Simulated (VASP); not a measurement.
# CdAu (P-6m2) in VASP: further runs

CdAu is run at these levels: PBEsol; tasks: single point.

Program: VASP 6.6.1. These are calculated values, not measurements. Logs are shortened: lines on timing, memory, paths and dates and some standing lists are left out, and cuts for length are marked.

## (1) The cell of the first run

Symmetry: P-6m2, No. 187, hexagonal system. The conventional cell has a = 2.745 Å, b = 2.745 Å, c = 5.003 Å, α = 90.00°, β = 90.00°, γ = 120.00°. Cd (site symmetry -6m2) has 6 Cd at 2.75 Å and 6 Au at 2.96 Å within 3.6 Å. Within 3.6 Å of Au (site symmetry -6m2) lie 6 Au at 2.75 Å and 6 Cd at 2.96 Å.

## (2) Single point, PBEsol (16.33 Å³/atom)

INCAR reads:

```
SYSTEM = CdAu
ALGO = Fast ; EDIFF = 1E-7
ENCUT = 520 ; GGA = PS
ISIF = 2 ; ISMEAR = 0
LASPH = .TRUE. ; LCHARG = .FALSE.
LREAL = .FALSE. ; LWAVE = .FALSE.
NBANDS = 18 ; NELM = 100
PREC = Accurate ; SIGMA = 0.15
```

KPOINTS reads:

```
k-points
0
G
  18 18 12
  0 0 0
```

POSCAR reads:

```
CdAu
1.0
    2.7453463266      0.0000000000      0.0000000000
   -1.3726731633      2.3775396610      0.0000000000
    0.0000000000      0.0000000000      5.0033936802
Cd Au
1 1
Direct
    0.0000000000      0.0000000000      0.0000000000
    0.3333333333      0.6666666667      0.5000000000
```

Potentials or basis: VASP PAW PBE potentials, release 64 (Cd, Au).

Launch:

```bash
cat potpaw_PBE.64/Cd/POTCAR potpaw_PBE.64/Au/POTCAR > POTCAR
mpirun -np 1 vasp_std > vasp.out
```

OUTCAR:

```text
SYSTEM = CdAu
   EDIFF = 1E-7
   ENCUT = 520
   GGA = PS
   ISIF = 2
   ISMEAR = 0
   LASPH = .TRUE.
   LREAL = .FALSE.
   NELM = 100
   PREC = Accurate

 ion  position               nearest neighbor table
   1  0.000  0.000  0.000-   2 2.96   2 2.96   2 2.96   2 2.96   2 2.96   2 2.96
   2  0.333  0.667  0.500-   1 2.96   1 2.96   1 2.96   1 2.96   1 2.96   1 2.96

  LATTYP: Found a hexagonal cell.
 ALAT       =     2.7453463266
 C/A-ratio  =     1.8225000000

  Lattice vectors:

 A1 = (   2.7453463266,   0.0000000000,   0.0000000000)
 A2 = (  -1.3726731633,   2.3775396610,   0.0000000000)
 A3 = (   0.0000000000,   0.0000000000,   5.0033936802)

Analysis of symmetry for initial positions (statically):
=====================================================================
 Subroutine PRICEL returns:
 Original cell was already a primitive cell.

 Routine SETGRP: Setting up the symmetry group for a
 hexagonal supercell.

 Subroutine GETGRP returns: Found 12 space group operations
 (whereof 12 operations were pure point group operations)
 out of a pool of 24 trial point group operations.

The static configuration has the point symmetry D_3h.

Analysis of symmetry for dynamics (positions and initial velocities):
=====================================================================
 Subroutine PRICEL returns:
 Original cell was already a primitive cell.

 Routine SETGRP: Setting up the symmetry group for a
 hexagonal supercell.

 Subroutine GETGRP returns: Found 12 space group operations
 (whereof 12 operations were pure point group operations)
 out of a pool of 24 trial point group operations.

The dynamic configuration has the point symmetry D_3h.

 Subroutine INISYM returns: Found 12 space group operations
 (whereof 12 operations are pure point group operations),
 and found     1 'primitive' translations

----------------------------------------------------------------------------------------

                                     Primitive cell

  volume of cell :      32.6580

  direct lattice vectors                    reciprocal lattice vectors
     2.745346327  0.000000000  0.000000000     0.364252769  0.210301434  0.000000000
    -1.372673163  2.377539661  0.000000000     0.000000000  0.420602868  0.000000000
     0.000000000  0.000000000  5.003393680     0.000000000  0.000000000  0.199864345

  length of vectors
     2.745346327  2.745346327  5.003393680     0.420602868  0.420602868  0.199864345

  position of ions in fractional coordinates (direct lattice)
     0.000000000  0.000000000  0.000000000
     0.333333333  0.666666667  0.500000000

  ion indices of the primitive-cell ions
   primitive index   ion index
                 1           1
                 2           2

----------------------------------------------------------------------------------------

 KPOINTS: k-points

Automatic generation of k-mesh.
 Grid dimensions read from file:
 generate k-points for:   18   18   12

 Generating k-lattice:

  Cartesian coordinates                     Fractional coordinates (reciprocal lattice)
     0.020236265  0.011683413  0.000000000     0.055555556  0.000000000  0.000000000
     0.000000000  0.023366826  0.000000000     0.000000000  0.055555556  0.000000000
     0.000000000  0.000000000  0.016655362     0.000000000  0.000000000  0.083333333

  Length of vectors
     0.023366826  0.023366826  0.016655362

  Shift w.r.t. Gamma in fractional coordinates (k-lattice)
     0.000000000  0.000000000  0.000000000

 Subroutine IBZKPT returns following result:
 ===========================================

 Found    259 irreducible k-points:

 Following reciprocal coordinates:
            Coordinates               Weight
  0.000000  0.000000  0.000000      1.000000
  0.055556 -0.000000  0.000000      6.000000
  0.111111 -0.000000  0.000000      6.000000
  0.166667  0.000000  0.000000      6.000000
  0.222222  0.000000  0.000000      6.000000
  0.277778  0.000000  0.000000      6.000000
[... 16 lines left out ...]
  0.333333  0.111111  0.000000     12.000000
  0.388889  0.111111  0.000000     12.000000
 [... further k-points ...]
   k-points           NKPTS =    259   k-points in BZ     NKDIM =    259   number of bands    NBANDS=     18
   number of dos      NEDOS =    301   number of ions     NIONS =      2
   total plane-waves  NPLWV =  16000
   dimension x,y,z NGX =    20 NGY =   20 NGZ =   40
   dimension x,y,z NGXF=    40 NGYF=   40 NGZF=   80
   ions per type =               1   1
   NGX,Y,Z   is equivalent  to a cutoff of  12.11, 12.11, 13.29 a.u.
   NGXF,Y,Z  is equivalent  to a cutoff of  24.22, 24.22, 26.58 a.u.
 SYSTEM =  CdAu
   PREC   = accura    normal or accurate (medium, high low for compatibility)
   ISTART =      0    job   : 0-new  1-cont  2-samecut
   ICHARG =      2    charge: 1-file 2-atom 10-const
   ISPIN  =      1    spin polarized calculation?
   LNONCOLLINEAR =      F non collinear calculations
   LSORBIT =      F    spin-orbit coupling
   LASPH  =      T    aspherical Exc in radial PAW
   ENCUT  =  520.0 eV  38.22 Ry    6.18 a.u.   5.10  5.10  9.30*2*pi/ulx,y,z
   NELM   =    100;   NELMIN=  2; NELMDL= -5     # of ELM steps
   EDIFF  = 0.1E-06   stopping-criterion for ELM
   LREAL  =      F    real-space projection
   EDIFFG = 0.1E-05   stopping-criterion for IOM
   NSW    =      0    number of steps for IOM
   IBRION =     -1    ionic relax: 0-MD 1-quasi-New 2-CG
   NFREE  =      0    steps in history (QN), initial steepest desc. (CG)
   ISIF   =      2    stress and relaxation
   ISYM   =      2    0-nonsym 1-usesym 2-fastsym
   POTIM  = 0.5000    time-step for ionic-motion
   TEBEG  =    0.0;   TEEND  =   0.0 temperature during run
   PSTRESS=    0.0 pullay stress
   NELECT =      23.0000    total number of electrons
   NUPDOWN=      -1.0000    fix difference up-down
   EMIN   =  10.00;   EMAX   =-10.00  energy-range for DOS
   EFERMI =   0.00;   METHOD = LEGACY
   ISMEAR =     0;   SIGMA  =   0.15  broadening in eV -4-tet -1-fermi 0-gaus
   EFERMI_NEDOS =   21; number of points for ismear=-14 and -15
   IALGO  =     68    algorithm
   IMIX   =      4    mixing-type and parameters
     AMIX     =   0.40;   BMIX     =  1.00
     AMIX_MAG =   1.60;   BMIX_MAG =  1.00
  volume/ion in A,a.u.               =      16.33       110.19
  Fermi-wavevector in a.u.,A,eV,Ry     =   1.456535  2.752452 28.864680  2.121494
  Thomas-Fermi vector in A             =   2.573442
   LORBIT       =      0    0 simple, 1 ext, 2 COOP (PROOUT), +10 PAW based schemes
   GGA     = PS    functional components
   LHFCALC =     F    Hartree Fock is set to
   AEXX    =    0.0000 exact exchange contribution
   IVDW    =     0    specifies the selected vdW correction
   LEPSILON=     F    determine dielectric tensor
   LRPA    =     F    only Hartree local field effects (RPA)
 non-spin polarized calculation
 RMM-DIIS sequential band-by-band and
 Gauss-broadening in eV      SIGMA  =   0.15
  energy-cutoff  :      520.00
  volume of cell :       32.66
 maximum number of plane-waves:       894
   NGX = 11   NGY = 11   NGZ = 19

 number of electron      23.0000000 magnetization

 Free energy of the ion-electron system (eV)
  ---------------------------------------------------
  ext. energy  EPLUGINS =         0.00000000
  ---------------------------------------------------
  free energy    TOTEN  =        -4.96534794 eV

  energy without entropy =       -4.95902144  energy(sigma->0) =       -4.96218469

 E-fermi :   7.6650     XC(G=0): -12.9535

 val. band max:        7.6643431165   @ k =   0.3333   0.1111   0.2500
 cond. band min:       7.7012067606   @ k =   0.3889   0.1111   0.4167
 fundamental gap:      0.0368636441
 Fermi energy:         7.6650404675

 k-point     1 :       0.0000    0.0000    0.0000
  band No.  band energies     occupation
      1      -3.3723      2.00000
      2      -2.9811      2.00000
      3      -2.1512      2.00000
      4      -2.1512      2.00000
      5      -1.0538      2.00000
      6      -1.0538      2.00000
[... 10 lines left out ...]
     17      26.2867      0.00000
     18      26.2867      0.00000

 k-point     2 :       0.0556   -0.0000    0.0000
  band No.  band energies     occupation
      1      -3.2764      2.00000
      2      -2.9233      2.00000
      3      -2.1752      2.00000
      4      -2.1060      2.00000
      5      -1.1143      2.00000
      6      -1.0641      2.00000
[... 10 lines left out ...]
     17      25.4931      0.00000
     18      25.8479      0.00000

 k-point     3 :       0.1111   -0.0000    0.0000
  band No.  band energies     occupation
      1      -3.0299      2.00000
      2      -2.7422      2.00000
      3      -2.2231      2.00000
      4      -1.9742      2.00000
      5      -1.2812      2.00000
      6      -1.0935      2.00000
[... 10 lines left out ...]
     17      24.1557      0.00000
     18      25.9749      0.00000

 k-point     4 :       0.1667    0.0000    0.0000
  band No.  band energies     occupation
      1      -2.8275      2.00000
      2      -2.4442      2.00000
      3      -2.1210      2.00000
      4      -1.7674      2.00000
      5      -1.5182      2.00000
      6      -1.1383      2.00000
[... 375 lines left out ...]
      4      -1.4065      2.00000
      5      -1.2156      2.00000
      6       0.4316      2.00000
[... 10 lines left out ...]
     17      19.8269      0.00000
     18      22.5333      0.00000

 k-point    23 :       0.3333    0.1111    0.0000
  band No.  band energies     occupation
      1      -3.0538      2.00000
      2      -2.3998      2.00000
      3      -1.6641      2.00000
      4      -1.4649      2.00000
      5      -0.9917      2.00000
      6       0.5632      2.00000
[... 10 lines left out ...]
     17      18.3619      0.00000
     18      22.0283      0.00000

 k-point    24 :       0.3889    0.1111    0.0000
  band No.  band energies     occupation
      1      -3.1358      2.00000
      2      -2.4908      2.00000
      3      -1.5529      2.00000
      4      -1.5026      2.00000
      5      -0.8402      2.00000
      6       0.5186      2.00000
[... 10 lines left out ...]
     17      17.2320      0.00000
     18      21.7275      0.00000

 [... further k-points ...]

------------------------ aborting loop because EDIFF is reached ----------------------------------------

  FORCE on cell =-STRESS in cart. coord.  units (eV):
  Direction    XX          YY          ZZ          XY          YZ          ZX
  --------------------------------------------------------------------------------------
  -------------------------------------------------------------------------------------
  Total        5.5264992      5.5264992      1.6550363      0.0000000     -0.0000000      0.0000000
  in kB      271.1259651    271.1259651     81.1948560      0.0000000     -0.0000000      0.0000000
  external PRESSURE =     207.8155954 kB  Pullay stress =       0.0000000 kB

 VOLUME and BASIS-vectors are now :
 -----------------------------------------------------------------------------
  energy-cutoff  :      520.00
  volume of cell :       32.66
      direct lattice vectors                 reciprocal lattice vectors
     2.745346327  0.000000000  0.000000000     0.364252769  0.210301434  0.000000000
    -1.372673163  2.377539661  0.000000000     0.000000000  0.420602868  0.000000000
     0.000000000  0.000000000  5.003393680     0.000000000  0.000000000  0.199864345

 POSITION                                       TOTAL-FORCE (eV/Angst)
 -----------------------------------------------------------------------------------
      0.00000      0.00000      0.00000        -0.000000      0.000000      0.000000
     -0.00000      1.58503      2.50170         0.000000     -0.000000      0.000000
 -----------------------------------------------------------------------------------
    total drift:                                0.000000     -0.000000     -0.000000

  FREE ENERGIE OF THE ION-ELECTRON SYSTEM (eV)
  ---------------------------------------------------
  free  energy   TOTEN  =        -4.9653479378 eV

  energy  without entropy=       -4.9590214431  energy(sigma->0) =       -4.96218469
```

It took 58 s on 1 thread of Intel Xeon 6975P-C (Granite Rapids), shared host; peak memory 0.27 GiB.

Results:

```yaml
Free_energy: -4.9653 eV
Pressure: 20.8 GPa
Band_gap_on_the_k_mesh: zero (an odd number of electrons rules out a gap without spin polarisation)
```

Caveat: the stress differs along the axes, from 8 to 27 GPa; the PAW data sets were made with another functional, which shifts forces and pressure a little; spin-orbit coupling is left out, which moves the levels of the heavy elements.

(Part 1 of 2 ends here.)

The gap in the log of VASP goes by the Fermi energy; the results here count the filled bands.